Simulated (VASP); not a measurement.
# TiPd (Pm-3m) in VASP: a series of runs

TiPd is run at these levels: PBEsol; tasks: single point.

Everything below comes from runs of VASP 6.6.1. Logs are shortened: lines on timing, memory, paths and dates and some standing lists are left out, and cuts for length are marked.

**1. The cell of the first run**

Symmetry: Pm-3m, No. 221, cubic system. Conventional cell: a = 3.180 Å, b = 3.180 Å, c = 3.180 Å, α = 90.00°, β = 90.00°, γ = 90.00°. Ti (site symmetry m-3m) has 8 Pd at 2.75 Å and 6 Ti at 3.18 Å within 3.6 Å. Pd (site symmetry m-3m) has 8 Ti at 2.75 Å and 6 Pd at 3.18 Å within 3.6 Å.

**2. Single point, PBEsol, collinear spin, ferromagnetic start**

File INCAR:

```
ALGO = Normal ; EDIFF = 1E-7
ENCUT = 520 ; GGA = PS
ISIF = 2 ; ISMEAR = -1
ISPIN = 2 ; LASPH = True
LCHARG = False ; LMAXMIX = 4
LORBIT = 11 ; LREAL = False
LWAVE = False ; MAGMOM = 0.75 0.75
NBANDS = 22 ; NELM = 150
NUPDOWN = 1.5 ; PREC = Accurate
SIGMA = 0.05
```

File KPOINTS:

```
k-points
0
Gamma
  10 10 10
```

File POSCAR:

```
TiPd
1.0
    3.1800000000      0.0000000000      0.0000000000
    0.0000000000      3.1800000000      0.0000000000
    0.0000000000      0.0000000000      3.1800000000
Ti Pd
1 1
Direct
    0.5000000000      0.5000000000      0.5000000000
    0.0000000000      0.0000000000      0.0000000000
```

Potentials or basis: VASP PAW PBE potentials, release 64 (Ti_sv, Pd).

On the command line:

```sh
> cat potpaw_PBE.64/Ti_sv/POTCAR potpaw_PBE.64/Pd/POTCAR > POTCAR
> mpirun -np 1 vasp_std > vasp.out
```

OUTCAR:

```text
EDIFF = 1E-7
   ENCUT = 520
   GGA = PS
   ISIF = 2
   ISMEAR = -1
   ISPIN = 2
   LASPH = True
   LORBIT = 11
   LREAL = False
   NELM = 150
   NUPDOWN = 1.5
   PREC = Accurate

 ion  position               nearest neighbor table
   1  0.500  0.500  0.500-   2 2.75   2 2.75   2 2.75   2 2.75   2 2.75   2 2.75   2 2.75   2 2.75

   2  0.000  0.000  0.000-   1 2.75   1 2.75   1 2.75   1 2.75   1 2.75   1 2.75   1 2.75   1 2.75

  LATTYP: Found a simple cubic cell.
 ALAT       =     3.1800000000

  Lattice vectors:

 A1 = (   3.1800000000,   0.0000000000,   0.0000000000)
 A2 = (   0.0000000000,   3.1800000000,   0.0000000000)
 A3 = (   0.0000000000,   0.0000000000,   3.1800000000)

Analysis of symmetry for initial positions (statically):
=====================================================================
 Subroutine PRICEL returns:
 Original cell was already a primitive cell.

 Routine SETGRP: Setting up the symmetry group for a
 simple cubic supercell.

 Subroutine GETGRP returns: Found 48 space group operations
 (whereof 48 operations were pure point group operations)
 out of a pool of 48 trial point group operations.

The static configuration has the point symmetry O_h .

Analysis of symmetry for dynamics (positions and initial velocities):
=====================================================================
 Subroutine PRICEL returns:
 Original cell was already a primitive cell.

 Routine SETGRP: Setting up the symmetry group for a
 simple cubic supercell.

 Subroutine GETGRP returns: Found 48 space group operations
 (whereof 48 operations were pure point group operations)
 out of a pool of 48 trial point group operations.

The dynamic configuration has the point symmetry O_h .

Analysis of structural, dynamic, and magnetic symmetry:
=====================================================================
 Subroutine PRICEL returns:
 Original cell was already a primitive cell.

 Routine SETGRP: Setting up the symmetry group for a
 simple cubic supercell.

 Subroutine GETGRP returns: Found 48 space group operations
 (whereof 48 operations were pure point group operations)
 out of a pool of 48 trial point group operations.

The overall configuration has the point symmetry O_h .

 Subroutine INISYM returns: Found 48 space group operations
 (whereof 48 operations are pure point group operations),
 and found     1 'primitive' translations

----------------------------------------------------------------------------------------

                                     Primitive cell

  volume of cell :      32.1574

[... 107 lines left out ...]
     AMIX     =   0.40;   BMIX     =  1.00
     AMIX_MAG =   1.60;   BMIX_MAG =  1.00
  volume/ion in A,a.u.               =      16.08       108.50
  Fermi-wavevector in a.u.,A,eV,Ry     =   1.442520  2.725968 28.311885  2.080865
  Thomas-Fermi vector in A             =   2.561031
   LORBIT       =     11    0 simple, 1 ext, 2 COOP (PROOUT), +10 PAW based schemes
   GGA     = PS    functional components
   LHFCALC =     F    Hartree Fock is set to
   AEXX    =    0.0000 exact exchange contribution
   IVDW    =     0    specifies the selected vdW correction
   LEPSILON=     F    determine dielectric tensor
   LRPA    =     F    only Hartree local field effects (RPA)
 spin polarized calculation
  energy-cutoff  :      520.00
  volume of cell :       32.16
 maximum number of plane-waves:       912
 NGX is ok and might be reduce to    24
   NGX = 11   NGY = 11   NGZ = 11

 number of electron      21.9999990 magnetization       1.4999998

 Free energy of the ion-electron system (eV)
  ---------------------------------------------------
  ext. energy  EPLUGINS =         0.00000000
  ---------------------------------------------------
  free energy    TOTEN  =       -15.12255921 eV

  energy without entropy =      -15.09997150  energy(sigma->0) =      -15.11126536

 E-fermi :   9.1053     XC(G=0): -12.4195

 val. band max:        9.6191510527   @ k =   0.2000   0.2000   0.2000
 cond. band min:       9.1776835484   @ k =   0.5000   0.5000   0.2000
 fundamental gap:     -0.4414675043
 Fermi energy:         9.6260634477

 spin component 1

 k-point     1 :       0.0000    0.0000    0.0000
  band No.  band energies     occupation
      1     -48.0253      1.00000
      2     -24.2898      1.00000
      3     -24.2898      1.00000
      4     -24.2898      1.00000
      5       1.9570      1.00000
      6       4.2335      1.00000
[... 589 lines left out ...]
     21      25.3844      0.00000
     22      25.6440      0.00000

 [... further k-points ...]

 spin component 2

 k-point     1 :       0.0000    0.0000    0.0000
  band No.  band energies     occupation
      1     -47.1418      1.00000
      2     -23.4018      1.00000
      3     -23.4018      1.00000
      4     -23.4018      1.00000
      5       2.4035      1.00000
      6       4.6048      1.00000
[... 589 lines left out ...]
     21      25.8695      0.00000
     22      26.1552      0.00000

 [... further k-points ...]
[... 5 lines left out ...]
  --------------------------------------------------------------------------------------
  -------------------------------------------------------------------------------------
  Total       -0.9861436     -0.9861436     -0.9861436      0.0000000      0.0000000     -0.0000000
  in kB      -49.1325567    -49.1325567    -49.1325567      0.0000000      0.0000000     -0.0000000
  external PRESSURE =     -49.1325567 kB  Pullay stress =       0.0000000 kB

 VOLUME and BASIS-vectors are now :
 -----------------------------------------------------------------------------
  energy-cutoff  :      520.00
  volume of cell :       32.16
      direct lattice vectors                 reciprocal lattice vectors
     3.180000000  0.000000000  0.000000000     0.314465409  0.000000000  0.000000000
     0.000000000  3.180000000  0.000000000     0.000000000  0.314465409  0.000000000
     0.000000000  0.000000000  3.180000000     0.000000000  0.000000000  0.314465409

 POSITION                                       TOTAL-FORCE (eV/Angst)
 -----------------------------------------------------------------------------------
      1.59000      1.59000      1.59000         0.000000      0.000000      0.000000
      0.00000      0.00000      0.00000         0.000000      0.000000      0.000000
 -----------------------------------------------------------------------------------
    total drift:                                0.000000      0.000000     -0.000000

  FREE ENERGIE OF THE ION-ELECTRON SYSTEM (eV)
  ---------------------------------------------------
  free  energy   TOTEN  =       -15.1225592086 eV

  energy  without entropy=      -15.0999715036  energy(sigma->0) =      -15.11126536

 total charge

# of ion       s       p       d       tot
------------------------------------------
    1        2.211   6.126   1.819  10.155
    2        0.597   0.494   8.467   9.558
--------------------------------------------------
tot          2.808   6.620  10.286  19.714

 magnetization (x)

# of ion       s       p       d       tot
------------------------------------------
    1        0.014   0.030   0.894   0.938
    2        0.012   0.087   0.186   0.285
--------------------------------------------------
tot          0.026   0.117   1.080   1.223
```

stdout:

```text
POSCAR found type information on POSCAR TiPd
 POSCAR found :  2 types and       2 ions
 scaLAPACK will be used
 -----------------------------------------------------------------------------
|                                                                             |
|                                                                             |
|     You enforced a specific xc type in the INCAR file but a different       |
|     I HOPE YOU KNOW WHAT YOU ARE DOING!                                     |
|                                                                             |
 -----------------------------------------------------------------------------

 LDA part: xc-table for (Slater+PW92), standard interpolation
 POSCAR, INCAR and KPOINTS ok, starting setup
 FFT: planning ... GRIDC
 FFT: planning ... GRID_SOFT
 FFT: planning ... GRID
 WAVECAR not read
 entering main loop
```

Wall time 89 s (1 thread of AMD EPYC 7R43 (Zen 3), shared host); peak memory 0.15 GiB.

What came out:

```yaml
Free_energy: -15.1226 eV
Pressure: -4.9 GPa
Net_moment: 1.50 μB per cell
Site_moments: Ti +0.94; Pd +0.28 μB
Valence_electrons_inside_the_program's_atomic_spheres: Ti 10.15; Pd 9.56
```

Caveat: the PAW data sets were made with another functional, which shifts forces and pressure a little; the total moment is fixed, so each spin has its own Fermi level.

**3. Single point, PBEsol, collinear spin, ferromagnetic start**

File INCAR:

```
SYSTEM = TiPd
PREC     = Accurate       ! precision mode
ENCUT    = 520            ! plane-wave cutoff, eV
EDIFF    = 1E-6           ! SCF threshold, eV
ISMEAR   = -1             ! smearing method
SIGMA    = 0.05           ! smearing width, eV
LREAL    = .FALSE.        ! projectors in reciprocal space
LASPH    = .TRUE.         ! aspherical terms in the spheres
NELM     = 150            ! most SCF steps
ALGO     = Normal         ! electronic algorithm
ISIF     = 2              ! what is computed and relaxed
LWAVE    = .FALSE.        ! write WAVECAR
LCHARG   = .FALSE.        ! write CHGCAR
ISPIN    = 2              ! spin polarisation
MAGMOM   = 0.75 0.75      ! initial moments
LORBIT   = 11             ! projections on sites
NUPDOWN  = 1.5            ! fixed moment
LMAXMIX  = 4              ! l up to which the mixer works
GGA      = PS             ! functional
NBANDS   = 22             ! bands
```

File KPOINTS:

```
Automatic mesh
0
G
  10 10 10
  0 0 0
```

POSCAR is that of step 2.

Potentials or basis: VASP PAW PBE potentials, release 64 (Ti_sv, Pd).

On the command line:

```sh
> cat potpaw_PBE.64/Ti_sv/POTCAR potpaw_PBE.64/Pd/POTCAR > POTCAR
> mpirun -np 1 vasp_std > vasp.out
```

Wall time 76 s (1 thread of AMD EPYC 7R43 (Zen 3), shared host); peak memory 0.16 GiB.

The run converged. Its results:

```yaml
Free_energy: -15.1226 eV
Pressure: -4.9 GPa
Net_moment: 1.50 μB per cell
Site_moments: Ti +0.94; Pd +0.28 μB
Valence_electrons_inside_the_program's_atomic_spheres: Ti 10.15; Pd 9.56
```

Caveat: the PAW data sets were made with another functional, which shifts forces and pressure a little; the total moment is fixed, so each spin has its own Fermi level.

**4. Single point, PBEsol, collinear spin, ferromagnetic start**

File INCAR:

```
PREC = Accurate
ENCUT = 520
EDIFF = 1E-7
ISMEAR = -1
SIGMA = 0.05
LREAL = F
LASPH = T
NELM = 150
ALGO = Normal
ISIF = 2
LWAVE = F
LCHARG = F
ISPIN = 2
MAGMOM = 1 1
LORBIT = 11
NUPDOWN = 2.0
LMAXMIX = 4
GGA = PS
NBANDS = 22
```

File KPOINTS:

```
regular mesh
0
Gamma
  10 10 10
```

POSCAR is that of step 3.

On the command line:

```sh
> cat potpaw_PBE.64/Ti_sv/POTCAR potpaw_PBE.64/Pd/POTCAR > POTCAR
> mpirun -np 1 vasp_std > vasp.out
```

Wall time 87 s (1 thread of AMD EPYC 7R43 (Zen 3), shared host); peak memory 0.15 GiB.

Results (log left out):

| Quantity | Value |
| --- | --- |
| Free energy | -14.9302 eV |
| Pressure | -3.5 GPa |
| Net moment | 2.00 μB per cell |
| Site moments | Ti +1.16; Pd +0.46 μB |
| Valence electrons inside the program's atomic spheres | Ti 10.18; Pd 9.54 |

Caveat: the PAW data sets were made with another functional, which shifts forces and pressure a little; the total moment is fixed, so each spin has its own Fermi level.

**5. Single point, PBEsol, collinear spin, ferromagnetic start**

File INCAR:

```
SYSTEM = TiPd
ALGO = Normal
EDIFF = 1E-6
ENCUT = 520
GGA = PS
ISIF = 2
ISMEAR = -1
ISPIN = 2
LASPH = .TRUE.
LCHARG = .TRUE.
LELF = .TRUE.
LMAXMIX = 4
LORBIT = 11
LREAL = .FALSE.
LVHAR = .TRUE.
LWAVE = .FALSE.
MAGMOM = 1 1
NBANDS = 22
NELM = 150
NUPDOWN = 2.0
PREC = Accurate
SIGMA = 0.05
```

File KPOINTS:

```
k-points
0
G
  10 10 10
  0 0 0
```

POSCAR is that of step 4.

Potentials or basis: VASP PAW PBE potentials, release 64 (Ti_sv, Pd).

On the command line:

```sh
> cat potpaw_PBE.64/Ti_sv/POTCAR potpaw_PBE.64/Pd/POTCAR > POTCAR
> mpirun -np 1 vasp_std > vasp.out
```

OUTCAR:

```text
SYSTEM = TiPd
   EDIFF = 1E-6
   ENCUT = 520
   GGA = PS
   ISIF = 2
   ISMEAR = -1
   ISPIN = 2
   LASPH = .TRUE.
   LORBIT = 11
   LREAL = .FALSE.
   NELM = 150
   NUPDOWN = 2.0
   PREC = Accurate

 ion  position               nearest neighbor table
   1  0.500  0.500  0.500-   2 2.75   2 2.75   2 2.75   2 2.75   2 2.75   2 2.75   2 2.75   2 2.75

   2  0.000  0.000  0.000-   1 2.75   1 2.75   1 2.75   1 2.75   1 2.75   1 2.75   1 2.75   1 2.75

  LATTYP: Found a simple cubic cell.
 ALAT       =     3.1800000000

  Lattice vectors:

 A1 = (   3.1800000000,   0.0000000000,   0.0000000000)
 A2 = (   0.0000000000,   3.1800000000,   0.0000000000)
 A3 = (   0.0000000000,   0.0000000000,   3.1800000000)

[... 1414 lines left out ...]
 -----------------------------------------------------------------------------
  energy-cutoff  :      520.00
  volume of cell :       32.16
      direct lattice vectors                 reciprocal lattice vectors
     3.180000000  0.000000000  0.000000000     0.314465409  0.000000000  0.000000000
     0.000000000  3.180000000  0.000000000     0.000000000  0.314465409  0.000000000
     0.000000000  0.000000000  3.180000000     0.000000000  0.000000000  0.314465409

 POSITION                                       TOTAL-FORCE (eV/Angst)
 -----------------------------------------------------------------------------------
      1.59000      1.59000      1.59000         0.000000      0.000000      0.000000
      0.00000      0.00000      0.00000         0.000000      0.000000      0.000000
 -----------------------------------------------------------------------------------
    total drift:                                0.000000      0.000000     -0.000000

  FREE ENERGIE OF THE ION-ELECTRON SYSTEM (eV)
  ---------------------------------------------------
  free  energy   TOTEN  =       -14.9301749279 eV

  energy  without entropy=      -14.9055607502  energy(sigma->0) =      -14.91786784

 total charge

# of ion       s       p       d       tot
------------------------------------------
    1        2.208   6.123   1.847  10.178
    2        0.580   0.490   8.475   9.545
--------------------------------------------------
tot          2.787   6.613  10.322  19.723

 magnetization (x)

# of ion       s       p       d       tot
------------------------------------------
    1        0.018   0.046   1.096   1.159
    2        0.040   0.129   0.294   0.462
--------------------------------------------------
tot          0.057   0.175   1.389   1.622
```

OSZICAR:

```text
N       E                     dE             d eps       ncg     rms          rms(c)
DAV:   1     0.200715747909E+03    0.20072E+03   -0.10590E+04  4936   0.113E+03
DAV:   2    -0.244845110993E+01   -0.20316E+03   -0.19412E+03  5072   0.321E+02
DAV:   3    -0.160480978234E+02   -0.13600E+02   -0.13315E+02  7366   0.769E+01
DAV:   4    -0.166056008397E+02   -0.55750E+00   -0.55659E+00  5494   0.125E+01
DAV:   5    -0.166201075548E+02   -0.14507E-01   -0.14506E-01  5812   0.195E+00    0.118E+01
DAV:   6    -0.150023839752E+02    0.16177E+01   -0.44878E+00  5286   0.210E+01    0.574E+00
DAV:   7    -0.150220111745E+02   -0.19627E-01   -0.16743E+00  5420   0.983E+00    0.339E+00
DAV:   8    -0.149312523040E+02    0.90759E-01   -0.38102E-01  5640   0.494E+00    0.122E+00
DAV:   9    -0.149286255971E+02    0.26267E-02   -0.35482E-02  5346   0.191E+00    0.733E-01
DAV:  10    -0.149299905736E+02   -0.13650E-02   -0.60254E-03  5178   0.634E-01    0.147E-01
DAV:  11    -0.149301548674E+02   -0.16429E-03   -0.90431E-04  5814   0.217E-01    0.654E-02
DAV:  12    -0.149301736723E+02   -0.18805E-04   -0.74344E-05  5276   0.642E-02    0.274E-02
DAV:  13    -0.149301769718E+02   -0.32995E-05   -0.23542E-05  5460   0.341E-02    0.100E-02
DAV:  14    -0.149301755874E+02    0.13845E-05   -0.21262E-06  5526   0.132E-02    0.551E-03
DAV:  15    -0.149301749279E+02    0.65951E-06   -0.35246E-07  2878   0.617E-03
   1 F= -.14930175E+02 E0= -.14917868E+02  d E =-.246142E-01  mag=     2.0000
```

stdout:

```text
POSCAR found type information on POSCAR TiPd
 POSCAR found :  2 types and       2 ions
 scaLAPACK will be used
 -----------------------------------------------------------------------------
|                                                                             |
|                                                                             |
|     You enforced a specific xc type in the INCAR file but a different       |
|     I HOPE YOU KNOW WHAT YOU ARE DOING!                                     |
|                                                                             |
 -----------------------------------------------------------------------------

 LDA part: xc-table for (Slater+PW92), standard interpolation
 POSCAR, INCAR and KPOINTS ok, starting setup
 FFT: planning ... GRIDC
 FFT: planning ... GRID_SOFT
 FFT: planning ... GRID
 WAVECAR not read
 entering main loop
```

Run time: 73 s. Hardware: 1 thread of AMD EPYC 7R43 (Zen 3), shared host; peak memory 0.15 GiB.

Results:

| Item | Value |
| --- | --- |
| Free energy | -14.9302 eV |
| Pressure | -3.6 GPa |
| Net moment | 2.00 μB per cell |
| Site moments | Ti +1.16; Pd +0.46 μB |
| Valence electrons inside the program's atomic spheres | Ti 10.18; Pd 9.54 |

Caveat: the PAW data sets were made with another functional, which shifts forces and pressure a little; the total moment is fixed, so each spin has its own Fermi level.
